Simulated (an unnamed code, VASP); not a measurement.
# VSe2 in two plane-wave programs, part 2 of 3

One calculation is typed for both programs; each brings its own data sets and cutoff. How far apart do they land?

VASP 6.6.1 and the unnamed code.

So far: Starting point; VASP: single point, PBE.

The database entry behind the starting cell differs from later determinations by our own check (c about 0.5 % long), so it need not match the best structure at ambient conditions.

**3. The unnamed code: single point, PBE**

Level of this step: the unnamed code beside VASP: Kohn-Sham DFT, plane waves, PBE (unnamed code).

The unnamed code runs on its default PAW (the set named soft_2) files.

The same cell, functional, mesh and smearing now go to the unnamed code, which takes its cutoff from its data sets.

File input.yaml:

```yaml
crystal:
  lattice:
    - [3.3550020656, 0.0, 0.0]
    - [-1.6775010328, 2.9055170186, 0.0]
    - [0.0, 0.0, 24.201]
  atoms:
    - { symbol: Se, position: [0.66666667, 0.33333333, 0.30990455] }
    - { symbol: Se, position: [0.33333333, 0.66666667, 0.43663485] }
    - { symbol: Se, position: [0.66666667, 0.33333333, 0.56336515] }
    - { symbol: Se, position: [0.33333333, 0.66666667, 0.69009545] }
    - { symbol: V, position: [0.0, 0.0, 0.3732697], spin: 2.0 }
    - { symbol: V, position: [0.0, 0.0, 0.6267303], spin: 2.0 }
hamiltonian:
  xc: pbe
  pseudopotentials: { kind: paw }
magnetization:
  spin_polarized: true
kpoints:
  mp_grid: { grid: [9, 9, 1] }
scf:
  occupations: { method: gaussian, width: 0.05 }
  n_extra_bands: 9
efield:
  axis: 3
  dipole_correction: true
  ramp_width: 0.04
output:
  forces: true
  eigenvalues: true
```

On the command line:

```console
$ dft run input.yaml --threads 4 --pin off --max-ram 9216MiB --backend cpu --events-out ev --progress --plain --runs-dir out
```

Numbers of over 12 decimals in the logs are rounded to 6 here.

The program printed:

```text
Warning: the band count 54 (scf.n_extra_bands) hosts the net moment |M| = 4.0000 μB (N_el = 90) but caps the reachable moment at 2·n_bands − N_el = 18.0000 μB, below the 57 bands that the automatic rule leaves for it — a moment growing past the seed, or the majority channel's smearing tail, pins there with fewer empty majority states than that count leaves; raise or omit scf.n_extra_bands unless the cap is intended
scf.n_extra_bands = 9 over 45 filled bands (N_el = 90.0): the run solves 54 bands
Engine: dft, aarch64-unknown-linux-gnu
Pseudopotentials: kind: paw
Pseudopotential: Se, paw, valence charge 16, recommended cutoff 420 eV (normal), Se.paw
Pseudopotential: V, paw, valence charge 13, recommended cutoff 420 eV (normal), V.paw
Functional definition: PBE
  parameter kappa = 0.804
  parameter beta = 0.066725
  exchange = pbe_x(kappa = kappa, mu = beta*pi^2/3)
  correlation = pbe_c(beta = beta)
Crystal: 6 atoms, lattice volume = 235.912 Å³
Basis set: ecut = 420 eV, 4641 PW (Γ), exchange–correlation on 48×48×324 points (8 copies of the dense FFT grid, shifted against one another)
Bands: 54, of which v1, the nominal top of the filled ones, is band 45 counted from 1 (44 counted from 0)
Symmetry: 6 space group operations
k-points: 12 of 81 (time reversal used)
Non-local potential: Se, projectors of the file, l = 0: 2, l = 1: 2, l = 2: 3, l = 3: 1
Non-local potential: V, projectors of the file, l = 0: 3, l = 1: 2, l = 2: 3, l = 3: 1
PAW form: soft (Blöchl's): semilocal exchange-correlation on the pseudo side does not see the compensation charge
PAW one-centre angular grid: Se, 590 points (default); XC on 64 Gauss nodes
PAW one-centre angular grid: V, 590 points (default); XC on 64 Gauss nodes
Initial density: superposition of atomic densities (neutral atoms: chi_scale 0, normalization atom)
Starting moments: Σ|m| = 4 μB on 2 of 6 sites
Initial wavefunctions: pseudopotential atomic-orbital guess
Functional: x = pbe(κ = 0.804, μ = 0.219515), c = pbe(β = 0.066725)
SCF iter   1: F=—  HF=-27706.835136 eV  |F-HF|=—  |Δ(HF+E_count)|=         —  Δρ=4.55e-2 (↑4.55e-2 ↓2.30e-2)  dr2=3.17e0  dr2_m=2.17e0  M=1.292 μB ∫|m|=1.709 μB  β_m=0.44  ethr=3.10e-3  p=0.000 e·Å  D=2.56e-13 V/Å  ΔV_dip=-0.00 eV  dr2_dipole=8.93e-7  V_vac-E_F(+/−)=6.14/6.14 eV  ⟨swp⟩=8.6  Hψ=5020  notcnv=0
Mixer restart at iter 1: flushing history
efield: sawtooth ramp at fractional position 0.9800 (placed from the atoms, in the widest stretch of the axis that holds none; the zero of the levels goes with the place), width 0.0400; the density the first Hamiltonian is built on has a dipole p = 0.000 e·Å; the dipole correction subtracts the counter field D = 2.56e-13 V/Å, which shifts the + side's vacuum level by -0.00 eV against the − side's; the planar-averaged density in the ramp window peaks in size at 6.5e-6 e/Å³
preconditioner: auto → LDOS  [metal: Δε(μ)=0.015 eV  Ē_g=7.528 eV  σ=0.050 eV  W_gap=0.17  n_scr=58 (ndim 8)  ℏωp=14.1 eV  f_vac=0.487  D(μ)=4.42/eV (n_scr^D=14)]
spin=Collinear: LDOS preconditioning applied to the charge; magnetization (m = ρ↑ − ρ↓) channel mixes plain (no charge-response kernel on spin).
SCF iter   2: F=—  HF=-27705.747208 eV  |F-HF|=—  |Δ(HF+E_count)|=    1.09e0  Δρ=2.71e-2 (↑2.71e-2 ↓1.42e-2)  dr2=1.02e0  dr2_m=7.78e-1  M=1.195 μB ∫|m|=1.576 μB  β_m=0.52  ethr=3.10e-3  p=-0.000 e·Å  D=-6.91e-5 V/Å  ΔV_dip=0.00 eV  dr2_dipole=3.03e-7  V_vac-E_F(+/−)=5.57/5.57 eV  ⟨swp⟩=2.0  Hψ=1813  notcnv=1  defer=90
density mixer auto → msr1: a metal under ldos (density of states about μ 1.23 of a free-electron gas's, 58 screened modes)
SCF iter   3: F=—  HF=-27705.247909 eV  |F-HF|=—  |Δ(HF+E_count)|=   4.99e-1  Δρ=2.53e-3 (↑2.25e-3 ↓2.53e-3)  dr2=3.27e-2  dr2_m=3.06e-4  M=1.183 μB ∫|m|=1.511 μB  β_m=0.57  ethr=1.13e-3  p=0.000 e·Å  D=2.03e-5 V/Å  ΔV_dip=-0.00 eV  dr2_dipole=5.44e-6  V_vac-E_F(+/−)=5.05/5.05 eV  ⟨swp⟩=2.0  Hψ=1734  notcnv=0  defer=90
SCF iter   4: F=—  HF=-27705.265316 eV  |F-HF|=—  |Δ(HF+E_count)|=   1.74e-2  Δρ=2.92e-3 (↑2.76e-3 ↓2.92e-3)  dr2=2.29e-3  dr2_m=1.60e-2  M=1.312 μB ∫|m|=1.670 μB  β_m=0.79  ethr=3.63e-5  p=-0.000 e·Å  D=-1.12e-5 V/Å  ΔV_dip=0.00 eV  dr2_dipole=3.97e-7  V_vac-E_F(+/−)=5.00/5.00 eV  ⟨swp⟩=2.0  Hψ=1882  notcnv=0  defer=92
SCF iter   5: F=—  HF=-27705.276413 eV  |F-HF|=—  |Δ(HF+E_count)|=   1.11e-2  Δρ=1.41e-3 (↑1.41e-3 ↓1.23e-3)  dr2=1.18e-3  dr2_m=3.46e-3  M=1.417 μB ∫|m|=1.845 μB  β_m=0.89  ethr=2.55e-6  p=0.000 e·Å  D=6.44e-5 V/Å  ΔV_dip=-0.00 eV  dr2_dipole=8.53e-7  V_vac-E_F(+/−)=4.99/4.99 eV  ⟨swp⟩=2.1  Hψ=2382  notcnv=0  defer=92
SCF iter   6: F=—  HF=-27705.277902 eV  |F-HF|=—  |Δ(HF+E_count)|=   1.49e-3  Δρ=3.85e-4 (↑3.10e-4 ↓3.85e-4)  dr2=1.56e-3  dr2_m=1.69e-4  M=1.463 μB ∫|m|=1.937 μB  β_m=0.77  ethr=1.31e-6  p=-0.000 e·Å  D=-7.61e-5 V/Å  ΔV_dip=0.00 eV  dr2_dipole=1.17e-7  V_vac-E_F(+/−)=5.01/5.00 eV  ⟨swp⟩=2.2  Hψ=2396  notcnv=0  defer=92
SCF iter   7: F=—  HF=-27705.277723 eV  |F-HF|=—  |Δ(HF+E_count)|=   1.79e-4  Δρ=9.09e-5 (↑6.18e-5 ↓9.09e-5)  dr2=1.68e-5  dr2_m=1.12e-5  M=1.471 μB ∫|m|=1.957 μB  β_m=0.82  ethr=1.31e-6  p=-0.000 e·Å  D=-8.43e-7 V/Å  ΔV_dip=0.00 eV  dr2_dipole=1.03e-8  V_vac-E_F(+/−)=5.01/5.01 eV  ⟨swp⟩=2.0  Hψ=1669  notcnv=0  defer=92
SCF iter   8: F=—  HF=-27705.277735 eV  |F-HF|=—  |Δ(HF+E_count)|=   1.28e-5  Δρ=3.94e-5 (↑3.94e-5 ↓2.59e-5)  dr2=4.99e-6  dr2_m=2.03e-6  M=1.474 μB ∫|m|=1.966 μB  β_m=0.76  ethr=1.87e-8  p=0.000 e·Å  D=1.32e-6 V/Å  ΔV_dip=-0.00 eV  dr2_dipole=1.20e-10  V_vac-E_F(+/−)=5.01/5.01 eV  ⟨swp⟩=3.1  Hψ=2552  notcnv=0  defer=92
SCF iter   9: F=—  HF=-27705.538313 eV  |F-HF|=—  |Δ(HF+E_count)|=         —  Δρ=2.15e-2 (↑2.15e-2 ↓2.10e-2)  dr2=1.99e-2  dr2_m=9.74e-1  M=0.254 μB ∫|m|=1.317 μB  β_m=1.00  ethr=5.55e-9  p=-0.000 e·Å  D=-2.79e-6 V/Å  ΔV_dip=0.00 eV  dr2_dipole=1.06e-2  V_vac-E_F(+/−)=5.01/5.01 eV  ⟨swp⟩=2.5  Hψ=1910  notcnv=0  defer=92
[...]
SCF iter  16: F=—  HF=-27705.277425 eV  |F-HF|=—  |Δ(HF+E_count)|=   1.59e-6  Δρ=6.66e-5 (↑5.34e-5 ↓6.66e-5)  dr2=4.24e-5  dr2_m=7.09e-6  M=-0.010 μB ∫|m|=1.849 μB  β_m=0.79  ethr=4.02e-8  p=-0.000 e·Å  D=-1.26e-5 V/Å  ΔV_dip=0.00 eV  dr2_dipole=1.43e-5  V_vac-E_F(+/−)=4.97/4.97 eV  ⟨swp⟩=2.2  Hψ=2079  notcnv=0  defer=92
SCF iter  17: F=—  HF=-27705.277425 eV  |F-HF|=—  |Δ(HF+E_count)|=   3.37e-7  Δρ=4.14e-5 (↑4.14e-5 ↓3.90e-5)  dr2=1.87e-5  dr2_m=3.26e-6  M=-0.008 μB ∫|m|=1.848 μB  β_m=0.79  ethr=4.02e-8  p=0.000 e·Å  D=5.49e-5 V/Å  ΔV_dip=-0.00 eV  dr2_dipole=8.70e-6  V_vac-E_F(+/−)=4.97/4.97 eV  ⟨swp⟩=1.5  Hψ=1374  notcnv=0  defer=92
SCF iter  18: F=—  HF=-27705.277426 eV  |F-HF|=—  |Δ(HF+E_count)|=   8.58e-7  Δρ=2.51e-5 (↑2.39e-5 ↓2.51e-5)  dr2=1.05e-6  dr2_m=1.25e-6  M=-0.004 μB ∫|m|=1.844 μB  β_m=0.89  ethr=2.07e-8  p=-0.000 e·Å  D=-4.09e-6 V/Å  ΔV_dip=0.00 eV  dr2_dipole=3.96e-7  V_vac-E_F(+/−)=4.97/4.97 eV  ⟨swp⟩=2.0  Hψ=1551  notcnv=0  defer=92
SCF iter  19: F=—  HF=-27705.277427 eV  |F-HF|=—  |Δ(HF+E_count)|=         —  Δρ=1.38e-5 (↑1.38e-5 ↓1.30e-5)  dr2=2.10e-7  dr2_m=3.66e-7  M=-0.002 μB ∫|m|=1.843 μB  ethr=1.16e-9  p=0.000 e·Å  D=5.59e-6 V/Å  ΔV_dip=-0.00 eV  dr2_dipole=3.99e-10  V_vac-E_F(+/−)=4.97/4.97 eV  ⟨swp⟩=2.6  Hψ=2214  notcnv=0  defer=92
Mixer restart at iter 19: flushing history
SCF iter  20: F=—  HF=-27705.277736 eV  |F-HF|=—  |Δ(HF+E_count)|=         —  Δρ=1.27e-5 (↑1.27e-5 ↓9.90e-6)  dr2=1.37e-7  dr2_m=2.62e-7  M=1.475 μB ∫|m|=1.968 μB  β_m=0.89  ethr=5.55e-9  p=-0.000 e·Å  D=-2.79e-6 V/Å  ΔV_dip=0.00 eV  dr2_dipole=6.48e-10  V_vac-E_F(+/−)=5.01/5.01 eV  ⟨swp⟩=4.4  Hψ=2444  notcnv=0  defer=92
SCF iter  21: F=—  HF=-27705.277736 eV  |F-HF|=—  |Δ(HF+E_count)|=   2.38e-7  Δρ=7.70e-6 (↑5.73e-6 ↓7.70e-6)  dr2=9.29e-8  dr2_m=8.75e-8  M=1.475 μB ∫|m|=1.968 μB  β_m=0.95  ethr=1.52e-10  p=0.000 e·Å  D=2.86e-6 V/Å  ΔV_dip=-0.00 eV  dr2_dipole=1.10e-9  V_vac-E_F(+/−)=5.01/5.01 eV  ⟨swp⟩=2.8  Hψ=2787  notcnv=0  defer=92
SCF iter  22: F=—  HF=-27705.277736 eV  |F-HF|=—  |Δ(HF+E_count)|=   4.69e-8  Δρ=5.26e-6 (↑5.26e-6 ↓3.26e-6)  dr2=9.23e-8  dr2_m=3.14e-8  M=1.475 μB ∫|m|=1.969 μB  β_m=0.97  ethr=1.03e-10  p=-0.000 e·Å  D=-3.53e-6 V/Å  ΔV_dip=0.00 eV  dr2_dipole=2.93e-9  V_vac-E_F(+/−)=5.01/5.01 eV  ⟨swp⟩=2.0  Hψ=2188  notcnv=0  defer=92
SCF iter  23: F=—  HF=-27705.277736 eV  |F-HF|=—  |Δ(HF+E_count)|=   1.19e-8  Δρ=1.03e-6 (↑9.27e-7 ↓1.03e-6)  dr2=6.36e-8  dr2_m=8.76e-10  M=1.475 μB ∫|m|=1.969 μB  β_m=0.83  ethr=1.03e-10  p=0.000 e·Å  D=1.86e-6 V/Å  ΔV_dip=-0.00 eV  dr2_dipole=1.72e-9  V_vac-E_F(+/−)=5.01/5.01 eV  ⟨swp⟩=2.3  Hψ=1951  notcnv=0  defer=92
SCF iter  24: F=-27705.277736 eV  HF=-27705.277736 eV  |F-HF|=7.42e-10  |Δ(HF+E_count)|=   3.18e-9  Δρ=5.33e-7 (↑5.33e-7 ↓3.99e-7)  dr2=2.32e-9  dr2_m=3.75e-10  M=1.475 μB ∫|m|=1.969 μB  ethr=7.07e-11  p=0.000 e·Å  D=1.23e-7 V/Å  ΔV_dip=-0.00 eV  dr2_dipole=4.76e-12  V_vac-E_F(+/−)=5.01/5.01 eV  ⟨swp⟩=7.8  Hψ=4783  notcnv=0
SCF 1 converged in 24 iterations: F = -27705.277736 eV  dr2 = 2.32e-9
  greatest PAW one-centre occupation: 1.000 electrons in one spin orbital (limit 2), on the Se atom at site 2 (counted from 0), in its partial waves of l = 2
SCF converged after 24 iterations
Magnetization: 1.4750 μB (45.7375 up, 44.2625 down)
Absolute magnetization: 1.9607 μB (∫|ρ↑−ρ↓|, with the PAW one-centre terms)
Spin contamination: 0.0602 ħ² per cell (⟨S²⟩ above its minimum at these occupations)
Per-site moments (μB) at R_I (Å): [(-0.040506, 1.019103), (-0.039471, 1.019103), (-0.039471, 1.019103), (-0.040505, 1.019103), (0.709842, 1.019103), (0.709841, 1.019103)]
Free energy (F): -27705.277736 eV
Harris-Foulkes:  -27705.277736 eV  (|F-HF|=7.42e-10)
Internal energy: -27705.274866 eV  (E = F + TS)
E sigma→0 (E₀):  -27705.276301 eV
Entropy (-TS):   -0.002870 eV (-0.478 meV/atom)
Fermi energy:    3.044159 eV
Dipole field:    D = -0.000003 V/Å  (p = -0.000003 e·Å, saw-weighted, corrected)
Work function:   Φ+ = 5.0066 eV   Φ− = 5.0066 eV
Levels:          The Fermi level and band energies are counted from a zero that moves with the ramp; work functions are not
--- Per-component energies (eV) ---
  E_band       = -2536.652852
  E_kinetic    = 1147.566138
  E_local      = -93981.768266  (includes V_loc(G=0)·N_el)
  E_nonlocal   = -2473.835975
  E_hartree    = 46507.791873
  E_xc         = -678.953188
  E_vxc        = -725.057174  (∫ρ·V_xc dr)
  E_paw        = -9870.415931  (= ΣΔE_a)
  E_vpaw       = 480.868121  (= ΣTr[D̂ρ^β])
  E_aug_tail   = -0.001650  (compensation charges beyond the density's cutoff)
  E_efield     = 0.000000  (sawtooth field / dipole correction)
  E_vefield    = 0.000000  (∫n·V_field dr)
  E_ewald      = 31644.342135
  E_smearing   = -0.002870  (= −TS)
  E_closure    = 0.000000  (closes the sum)
  Σ components = -27705.277736   (vs F -27705.277736, Δ=0.00e0)
--- Forces (eV/Å), atoms counted from 1 ---
  atom   1  Se    -0.00000000     0.00000000    -0.51363209
  atom   2  Se     0.00000000    -0.00000000     0.33605117
  atom   3  Se    -0.00000000     0.00000000    -0.33605051
  atom   4  Se     0.00000000    -0.00000000     0.51363241
  atom   5  V      0.00000000    -0.00000000     0.07483426
  atom   6  V     -0.00000000     0.00000000    -0.07483794
  max |Σ_I F_I| component: 2.69e-6 eV/Å
--- Band table (eV; the first three rows and the last of 24) ---
  k-point 0 ↑: bands = [... 41 lower, 2.4850, 2.4883, 2.4883, 2.6866, 3.1614, 3.7296, 3.7296, 3.8131, ... 5 higher]
  k-point 1 ↑: bands = [... 41 lower, 2.0571, 2.1850, 2.2097, 2.5927, 2.7995, 3.6001, 3.8722, 3.8941, ... 5 higher]
  k-point 2 ↑: bands = [... 41 lower, 1.7800, 1.8324, 1.9458, 2.3732, 2.5167, 3.5714, 3.8679, 3.8856, ... 5 higher]
  k-point 11 ↓: bands = [... 41 lower, 0.2380, 0.4393, 0.4393, 4.1159, 4.1177, 4.1338, 4.1338, 4.3293, ... 5 higher]
```

Elapsed: 18 s, on 4 threads of Arm Neoverse V1, shared host; peak memory 0.82 GiB; 69 s of CPU time.

Reading the cycles: dr2 is the Hartree energy of the density residual (eV), the measure of convergence; HF is the Harris–Foulkes estimate of the energy, which meets the free energy F at convergence.

**4. Side by side**

Known differences besides the PAW data sets themselves: the data sets hold 90 valence electrons in the unnamed code (default PAW (the set named soft_2) files) and 34 in VASP; the cutoff is 420 eV in the unnamed code and 350 eV in VASP (PREC = Normal); site moments are counted in spheres of each program's own size. Total energies have different zeros and are not compared.

The two programs side by side:

```
                                   quantity  unnamed  VASP  difference
                          total moment (μB)    1.47  1.49       -0.01
                          moment on V6 (μB)    0.71  0.82       -0.11
                          moment on V5 (μB)    0.71  0.82       -0.11
 work function, lower of the two faces (eV)    5.01  5.03       -0.03
work function, higher of the two faces (eV)    5.01  5.03       -0.03
```

Forces (eV/Å; atoms numbered as in POSCAR):

```
atom       unnamed x, y, z          VASP x, y, z
 Se1  0.000, 0.000, -0.514  0.000, 0.000, -0.484
 Se2   0.000, 0.000, 0.336   0.000, 0.000, 0.311
 Se3  0.000, 0.000, -0.336  0.000, 0.000, -0.311
 Se4   0.000, 0.000, 0.514   0.000, 0.000, 0.484
  V5   0.000, 0.000, 0.075   0.000, 0.000, 0.075
  V6  0.000, 0.000, -0.075  0.000, 0.000, -0.075
```

The forces differ by 13 meV/Å r.m.s., which is 6.6 % of the r.m.s. force of 0.19 eV/Å (both taken over all components).

**5. Further runs**

The difference is large enough to ask for its cause, so further runs change the set-up of one program at a time, as the table lists.

```
                                        run  r.m.s. force difference (meV/Å)
                                   as above                               13
   unnamed's larger PAW set (cutoff 930 eV)                               13
norm-conserving potentials (cutoff 1170 eV)                               13
```

Wall times of the further runs, in the table's order: the unnamed code 88 s and the unnamed code 66 s, on 4 threads of Arm Neoverse V1, shared host.

**6. VASP: single point, RPBE**

With cell and atoms fixed, the geometry can't cause a difference; cores, projectors, grids and the points listed under the comparison can.

File INCAR:

```
SYSTEM = VSe2
PREC = Normal
ENCUT = 350
EDIFF = 1E-06
NELM = 120
ISMEAR = 0
SIGMA = 0.05
LREAL = .FALSE.
ALGO = Normal
GGA = RP
NBANDS = 29
ISPIN = 2
MAGMOM = 0 0 0 0 2 2
LASPH = .TRUE.
LMAXMIX = 4
LORBIT = 11
LWAVE = .FALSE.
LCHARG = .FALSE.
KPAR = 4
IDIPOL = 3
LDIPOL = .TRUE.
DIPOL = 0.5 0.5 0.5
LVHAR = .TRUE.
LVACPOTAV = .TRUE.
```

File POSCAR:

```
VSe2
1.0
    3.3550020656      0.0000000000      0.0000000000
   -1.6775010328      2.9055170186      0.0000000000
    0.0000000000      0.0000000000     24.2010000000
Se V
4 2
Direct
    0.6666666700      0.3333333300      0.3099045500
    0.3333333300      0.6666666700      0.4366348500
    0.6666666700      0.3333333300      0.5633651500
    0.3333333300      0.6666666700      0.6900954500
    0.0000000000      0.0000000000      0.3732697000
    0.0000000000      0.0000000000      0.6267303000
```

File KPOINTS:

```
Automatic mesh
0
Gamma
9 9 1
0 0 0
```

Potentials, in the order of the species: Se and V (PBE family, release 64).

On the command line:

```console
$ mpirun -np 4 vasp_std
```

The program printed:

```text
[banner, memory and clock lines left out]
running    4 mpi-ranks, on    1 nodes
[...]
|                                                                             |
|               ----> ADVICE to this user running VASP <----                  |
|                                                                             |
|     You enforced a specific xc type in the INCAR file but a different       |
|     [... a line on the potential file left out ...]
|     I HOPE YOU KNOW WHAT YOU ARE DOING!                                     |
|                                                                             |

 LDA part: xc-table for (Slater+PW92), standard interpolation
 POSCAR, INCAR and KPOINTS ok, starting setup
[...]
entering main loop
       N       E                     dE             d eps       ncg     rms          rms(c)
DAV:   1     0.267670373070E+03    0.26767E+03   -0.92895E+03  1392   0.716E+02
DAV:   2     0.104334658392E+02   -0.25724E+03   -0.23717E+03  1455   0.198E+02
DAV:   3    -0.363230353973E+02   -0.46757E+02   -0.44192E+02  1987   0.947E+01
DAV:   4    -0.387465986977E+02   -0.24236E+01   -0.23993E+01  1851   0.261E+01
[...]
DAV:  26    -0.336112484489E+02   -0.62222E-05   -0.23148E-06  1376   0.115E-02    0.133E-03
DAV:  27    -0.336112515469E+02   -0.30980E-05   -0.13174E-06  1277   0.776E-03    0.113E-03
DAV:  28    -0.336112525263E+02   -0.97947E-06   -0.45020E-07  1134   0.354E-03
 [... a notice as in an earlier step ...]

   1 F= -.33611253E+02 E0= -.33610331E+02  d E =-.184218E-02  mag=     1.5071
```

From OUTCAR (step 6):

```text
  Total        2.9329009      2.9329009      4.6220170      0.0000000      0.0000000     -0.0000000
  in kB       19.9185835     19.9185835     31.3900924      0.0000000      0.0000000     -0.0000000
  external PRESSURE =      23.7424198 kB  Pullay stress =       0.0000000 kB

 POSITION                                       TOTAL-FORCE (eV/Angst)
 -----------------------------------------------------------------------------------
      1.67750      0.96851      7.50000         0.000000      0.000000     -0.683086
     -0.00000      1.93701     10.56700        -0.000000      0.000000      0.399203
      1.67750      0.96851     13.63400         0.000000      0.000000     -0.399203
     -0.00000      1.93701     16.70100        -0.000000      0.000000      0.683086
      0.00000      0.00000      9.03350        -0.000000     -0.000000      0.067962
      0.00000      0.00000     15.16750        -0.000000     -0.000000     -0.067962
 -----------------------------------------------------------------------------------
    total drift:                                0.000000     -0.000000     -0.000000

  FREE ENERGIE OF THE ION-ELECTRON SYSTEM (eV)
  ---------------------------------------------------
  free  energy   TOTEN  =       -33.6112525263 eV

  energy  without entropy=      -33.6094103447  energy(sigma->0) =      -33.61033144

 magnetization (x)
# of ion       s       p       d       tot
------------------------------------------
    1       -0.002  -0.061   0.005  -0.059
    2       -0.001  -0.061   0.005  -0.058
    3       -0.001  -0.061   0.005  -0.058
    4       -0.002  -0.061   0.005  -0.059
    5        0.014   0.008   0.829   0.851
    6        0.014   0.008   0.829   0.851
--------------------------------------------------
tot          0.021  -0.229   1.676   1.468

[... 2 parts as in an earlier step ...]

[... 1 further part left out ...]
[key lines of the parts left out:]
E-fermi :  -0.0275
```

**7. The unnamed code: single point, RPBE**

The same cell, functional, mesh and smearing now go to the unnamed code, which takes its cutoff from its data sets.

Edit input.yaml of step 3 so:

```diff
@@ -13,3 +13,3 @@
 hamiltonian:
-  xc: pbe
+  xc: rpbe
   pseudopotentials: { kind: paw }
```

On the command line:

```console
$ dft run input.yaml --threads 4 --pin off --max-ram 9216MiB --backend cpu --events-out ev --progress --plain --runs-dir out
```

The program printed:

```text
[...]
Crystal: 6 atoms, lattice volume = 235.912 Å³
Basis set: ecut = 420 eV, 4641 PW (Γ), exchange–correlation on 48×48×324 points (8 copies of the dense FFT grid, shifted against one another)
[...]
k-point 1 ↑: bands = [... 41 lower, 2.1502, 2.2651, 2.2890, 2.6739, 2.8798, 3.7019, 3.9668, 3.9863, ... 5 higher]
  k-point 2 ↑: bands = [... 41 lower, 1.8665, 1.9175, 2.0346, 2.4539, 2.5960, 3.6697, 3.9570, 3.9775, ... 5 higher]
  k-point 11 ↓: bands = [... 41 lower, 0.3304, 0.5281, 0.5281, 4.2736, 4.2754, 4.2830, 4.2830, 4.4731, ... 5 higher]
[key lines of the parts left out:]
SCF converged after 24 iterations
Magnetization: 1.5050 μB (45.7525 up, 44.2475 down)
Free energy (F): -27738.168752 eV
Fermi energy:    3.141401 eV
Dipole field:    D = 0.000004 V/Å  (p = 0.000005 e·Å, saw-weighted, corrected)
Work function:   Φ+ = 4.9135 eV   Φ− = 4.9136 eV
```

The job ended after 19 s (4 threads; peak memory 0.82 GiB; 72 s of CPU time).

(Continued in part 3 of 3.)

[Lines on the potential files, build, host, timing and source positions are cut from VASP's logs without a mark.]

[Logs are printed without paths, hosts, clocks, repeated set-up lines and the standing remarks that a program may print on its own settings, such as how far it seeks lower states.]

[Hosts, paths, dates, database ids (printed as entryN), source tags and the programs' standing remarks are cut or masked in the printed files.]
